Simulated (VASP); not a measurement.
# CaAg2Ge2 (I4/mmm) in VASP: single point with r2SCAN

Aim: the single point of CaAg2Ge2 with r2SCAN.

Everything below comes from runs of VASP 6.6.1. Logs are shortened: lines on timing, memory, paths and dates and some standing lists are left out, and cuts for length are marked.

## 1. The cell of the first run

Symmetry: I4/mmm, No. 139, tetragonal system. Conventional cell: a = 4.311 Å, b = 4.311 Å, c = 10.948 Å, α = 90.00°, β = 90.00°, γ = 90.00°. Within 3.5 Å of Ag (site symmetry -4m2) lie 4 Ge at 2.65 Å and 4 Ag at 3.05 Å and 4 Ca at 3.48 Å. Within 3.2 Å of Ge (site symmetry 4mm) lie 1 Ge at 2.39 Å and 4 Ag at 2.65 Å. Within 4.3 Å of Ca (site symmetry 4/mmm) lie 10 Ge at 3.27 to 4.28 Å and 8 Ag at 3.48 Å.

## 2. Single point, r2SCAN

POSCAR reads:

```
CaAg2Ge2
1.0
    0.0000000000      4.3110222381      0.0000000000
    4.3110222381      0.0000000000      0.0000000000
    2.1555111191      2.1555111191     -5.4740519484
Ag Ge Ca
2 2 1
Direct
    0.7500000000      0.2500000000      0.5000000000
    0.2500000000      0.7500000000      0.5000000000
    0.3909607898      0.3909607898      0.2180784203
    0.6090392102      0.6090392102      0.7819215797
    0.0000000000      0.0000000000      0.0000000000
```

INCAR.step1 reads:

```
SYSTEM = CaAg2Ge2
PREC     = Accurate       ! precision mode
ENCUT    = 520            ! plane-wave cutoff, eV
ISMEAR   = 0              ! smearing method
SIGMA    = 0.0171         ! smearing width, eV
LREAL    = .FALSE.        ! projectors in reciprocal space
LASPH    = .TRUE.         ! aspherical terms in the spheres
NELM     = 80             ! most SCF steps
NBANDS   = 38             ! bands
GGA      = PE             ! functional
ALGO     = Normal         ! electronic algorithm
EDIFF    = 1E-4           ! SCF threshold, eV
LWAVE    = .TRUE.         ! write WAVECAR
LCHARG   = .FALSE.        ! write CHGCAR
```

INCAR.step2 reads:

```
SYSTEM = CaAg2Ge2
PREC     = Accurate       ! precision mode
ENCUT    = 520            ! plane-wave cutoff, eV
EDIFF    = 1E-7           ! SCF threshold, eV
ISMEAR   = 0              ! smearing method
SIGMA    = 0.0171         ! smearing width, eV
LREAL    = .FALSE.        ! projectors in reciprocal space
LASPH    = .TRUE.         ! aspherical terms in the spheres
NELM     = 80             ! most SCF steps
ALGO     = Normal         ! electronic algorithm
ISIF     = 2              ! what is computed and relaxed
LWAVE    = .FALSE.        ! write WAVECAR
LCHARG   = .TRUE.         ! write CHGCAR
METAGGA  = R2SCAN         ! meta-GGA
LMIXTAU  = .TRUE.       
LELF     = .TRUE.         ! ELF
LVHAR    = .TRUE.       
NBANDS   = 38             ! bands
ISTART   = 1
```

KPOINTS reads:

```
Automatic mesh
0
G
  6 6 6
  0 0 0
```

Potentials or basis: VASP PAW PBE potentials, release 64 (Ag, Ge_d, Ca_sv).

Run with:

```bash
cat potpaw_PBE.64/Ag/POTCAR potpaw_PBE.64/Ge_d/POTCAR potpaw_PBE.64/Ca_sv/POTCAR > POTCAR
cp INCAR.step1 INCAR
mpirun -np 1 vasp_std > vasp.out
cp INCAR.step2 INCAR
mpirun -np 1 vasp_std > vasp.out
```

OUTCAR:

```text
SYSTEM = CaAg2Ge2
   PREC = Accurate
   ENCUT = 520
   EDIFF = 1E-7
   ISMEAR = 0
   LREAL = .FALSE.
   LASPH = .TRUE.
   NELM = 80
   ISIF = 2
   METAGGA = R2SCAN
   ISTART = 1

 ion  position               nearest neighbor table
   1  0.750  0.250  0.500-   3 2.65   4 2.65   4 2.65   3 2.65   2 3.05   2 3.05   2 3.05   2 3.05

   2  0.250  0.750  0.500-   3 2.65   4 2.65   4 2.65   3 2.65   1 3.05   1 3.05   1 3.05   1 3.05

   3  0.391  0.391  0.218-   4 2.39   2 2.65   1 2.65   2 2.65   1 2.65
   4  0.609  0.609  0.782-   3 2.39   1 2.65   2 2.65   2 2.65   1 2.65
   5  0.000  0.000  0.000-

  LATTYP: Found a body centered tetragonal cell.
 ALAT       =     4.3110222381
 C/A-ratio  =     2.5395609886

  Lattice vectors:

 A1 = (  -2.1555111191,   2.1555111190,   5.4740519484)
 A2 = (   2.1555111190,  -2.1555111191,   5.4740519484)
 A3 = (   2.1555111191,   2.1555111191,  -5.4740519484)

Analysis of symmetry for initial positions (statically):
=====================================================================
 Subroutine PRICEL returns:
 Original cell was already a primitive cell.

 Routine SETGRP: Setting up the symmetry group for a
 body centered tetragonal supercell.

 Subroutine GETGRP returns: Found 16 space group operations
 (whereof 16 operations were pure point group operations)
 out of a pool of 16 trial point group operations.

The static configuration has the point symmetry D_4h.

Analysis of symmetry for dynamics (positions and initial velocities):
=====================================================================
 Subroutine PRICEL returns:
 Original cell was already a primitive cell.

 Routine SETGRP: Setting up the symmetry group for a
 body centered tetragonal supercell.

 Subroutine GETGRP returns: Found 16 space group operations
 (whereof 16 operations were pure point group operations)
 out of a pool of 16 trial point group operations.

The dynamic configuration has the point symmetry D_4h.

 Subroutine INISYM returns: Found 16 space group operations
 (whereof 16 operations are pure point group operations),
 and found     1 'primitive' translations

----------------------------------------------------------------------------------------

                                     Primitive cell

  volume of cell :     101.7348

  direct lattice vectors                    reciprocal lattice vectors
     0.000000000  4.311022238  0.000000000     0.000000000  0.231963545  0.091340017
[... 93 lines left out ...]
   LREAL  =      F    real-space projection
   EDIFFG = 0.1E-05   stopping-criterion for IOM
   NSW    =      0    number of steps for IOM
   IBRION =     -1    ionic relax: 0-MD 1-quasi-New 2-CG
   NFREE  =      0    steps in history (QN), initial steepest desc. (CG)
   ISIF   =      2    stress and relaxation
   ISYM   =      2    0-nonsym 1-usesym 2-fastsym
   POTIM  = 0.5000    time-step for ionic-motion
   TEBEG  =    0.0;   TEEND  =   0.0 temperature during run
   PSTRESS=    0.0 pullay stress
   NELECT =      60.0000    total number of electrons
   NUPDOWN=      -1.0000    fix difference up-down
   EMIN   =  10.00;   EMAX   =-10.00  energy-range for DOS
   EFERMI =   0.00;   METHOD = LEGACY
   ISMEAR =     0;   SIGMA  =   0.02  broadening in eV -4-tet -1-fermi 0-gaus
   EFERMI_NEDOS =   21; number of points for ismear=-14 and -15
   IALGO  =     38    algorithm
   IMIX   =      4    mixing-type and parameters
     AMIX     =   0.40;   BMIX     =  1.00
     AMIX_MAG =   1.60;   BMIX_MAG =  1.00
  volume/ion in A,a.u.               =      20.35       137.31
  Fermi-wavevector in a.u.,A,eV,Ry     =   1.372889  2.594384 25.644591  1.884824
  Thomas-Fermi vector in A             =   2.498455
   LORBIT       =      0    0 simple, 1 ext, 2 COOP (PROOUT), +10 PAW based schemes
   METAGGA = R2SCAN    functional components
   LHFCALC =     F    Hartree Fock is set to
   AEXX    =    0.0000 exact exchange contribution
   IVDW    =     0    specifies the selected vdW correction
   LEPSILON=     F    determine dielectric tensor
   LRPA    =     F    only Hartree local field effects (RPA)
 non-spin polarized calculation
 Gauss-broadening in eV      SIGMA  =   0.02
  energy-cutoff  :      520.00
  volume of cell :      101.73
 maximum number of plane-waves:      2764
   NGX = 17   NGY = 17   NGZ = 23

 number of electron      59.9999961 magnetization

 Free energy of the ion-electron system (eV)
  ---------------------------------------------------
  ext. energy  EPLUGINS =         0.00000000
  ---------------------------------------------------
  free energy    TOTEN  =       -79.11309124 eV

  energy without entropy =      -79.11243358  energy(sigma->0) =      -79.11276241

 E-fermi :   6.0493     XC(G=0): -11.6163

 val. band max:        5.9196844418   @ k =   0.1667   0.1667   0.0000
 cond. band min:       6.0587199982   @ k =  -0.3333   0.1667  -0.0000
 fundamental gap:      0.1390355563
 Fermi energy:         6.0492696037

 k-point     1 :       0.0000    0.0000    0.0000
  band No.  band energies     occupation
      1     -36.8336      2.00000
      2     -19.0322      2.00000
      3     -18.9244      2.00000
      4     -18.9244      2.00000
      5     -18.8465      2.00000
      6     -18.8402      2.00000
[... 973 lines left out ...]
     37      11.1232      0.00000
     38      11.6078      0.00000

 [... further k-points ...]

------------------------ aborting loop because EDIFF is reached ----------------------------------------

  FORCE on cell =-STRESS in cart. coord.  units (eV):
  Direction    XX          YY          ZZ          XY          YZ          ZX
  --------------------------------------------------------------------------------------
  -------------------------------------------------------------------------------------
  Total        0.0068640      0.0068640      0.0010725      0.0000000     -0.0000000     -0.0000000
  in kB        0.1080983      0.1080983      0.0168904      0.0000000     -0.0000000     -0.0000000
  external PRESSURE =       0.0776957 kB  Pullay stress =       0.0000000 kB

 VOLUME and BASIS-vectors are now :
 -----------------------------------------------------------------------------
  energy-cutoff  :      520.00
  volume of cell :      101.73
      direct lattice vectors                 reciprocal lattice vectors
     0.000000000  4.311022238  0.000000000     0.000000000  0.231963545  0.091340017
     4.311022238  0.000000000  0.000000000     0.231963545  0.000000000  0.091340017
     2.155511119  2.155511119 -5.474051948     0.000000000  0.000000000 -0.182680035

 POSITION                                       TOTAL-FORCE (eV/Angst)
 -----------------------------------------------------------------------------------
      2.15551      4.31102     -2.73703        -0.000000      0.000000     -0.000000
      4.31102      2.15551     -2.73703         0.000000     -0.000000      0.000000
      2.15551      2.15551     -1.19377         0.000000      0.000000     -0.034139
      4.31102      4.31102     -4.28028        -0.000000     -0.000000      0.034139
      0.00000      0.00000      0.00000         0.000000      0.000000      0.000000
 -----------------------------------------------------------------------------------
    total drift:                               -0.000000     -0.000000      0.000000

  FREE ENERGIE OF THE ION-ELECTRON SYSTEM (eV)
  ---------------------------------------------------
  free  energy   TOTEN  =       -79.1130912426 eV

  energy  without entropy=      -79.1124335800  energy(sigma->0) =      -79.11276241
```

It took 4.1 min on 1 thread of Intel Xeon Platinum 8488C (Sapphire Rapids), shared host; peak memory 0.3 GiB.

What came out:

| Property | Result |
| --- | --- |
| Free energy | -79.1131 eV |
| Pressure | 0.0 GPa |
| Largest force | 0.034 eV/Å |
| Band gap on the k mesh | zero (band 30 reaches 7.43 eV, above the bottom of band 31 at 4.78 eV) |

Forces in eV/Å, atoms in the order of the input:
```
Ag   0.000  0.000  0.000
Ag   0.000  0.000  0.000
Ge   0.000  0.000 -0.034
Ge   0.000  0.000  0.034
Ca   0.000  0.000  0.000
```

Levels at points of the mesh, in eV from the Fermi level:
```
           k point  band 26  band 27  band 28  band 29  band 30  band 31  band 32  band 33  band 34  band 35
(0.00, 0.00, 0.00)    -3.75    -3.70    -0.52    -0.52     0.60     0.60     1.32     2.94     3.87     4.00
(0.50, 0.00, 0.00)    -4.80    -3.90    -3.01    -0.54     0.33     1.64     2.23     3.32     3.55     3.69
(0.50, 0.50, 0.00)    -4.31    -2.76    -2.67    -2.54    -1.90    -0.98     2.14     3.36     3.76     4.53
(0.00, 0.00, 0.50)    -3.70    -1.43    -1.43    -0.37     1.38     1.77     2.57     2.76     2.76     3.81
```

Caveat: the PAW data sets were made with another functional, which shifts forces and pressure a little.
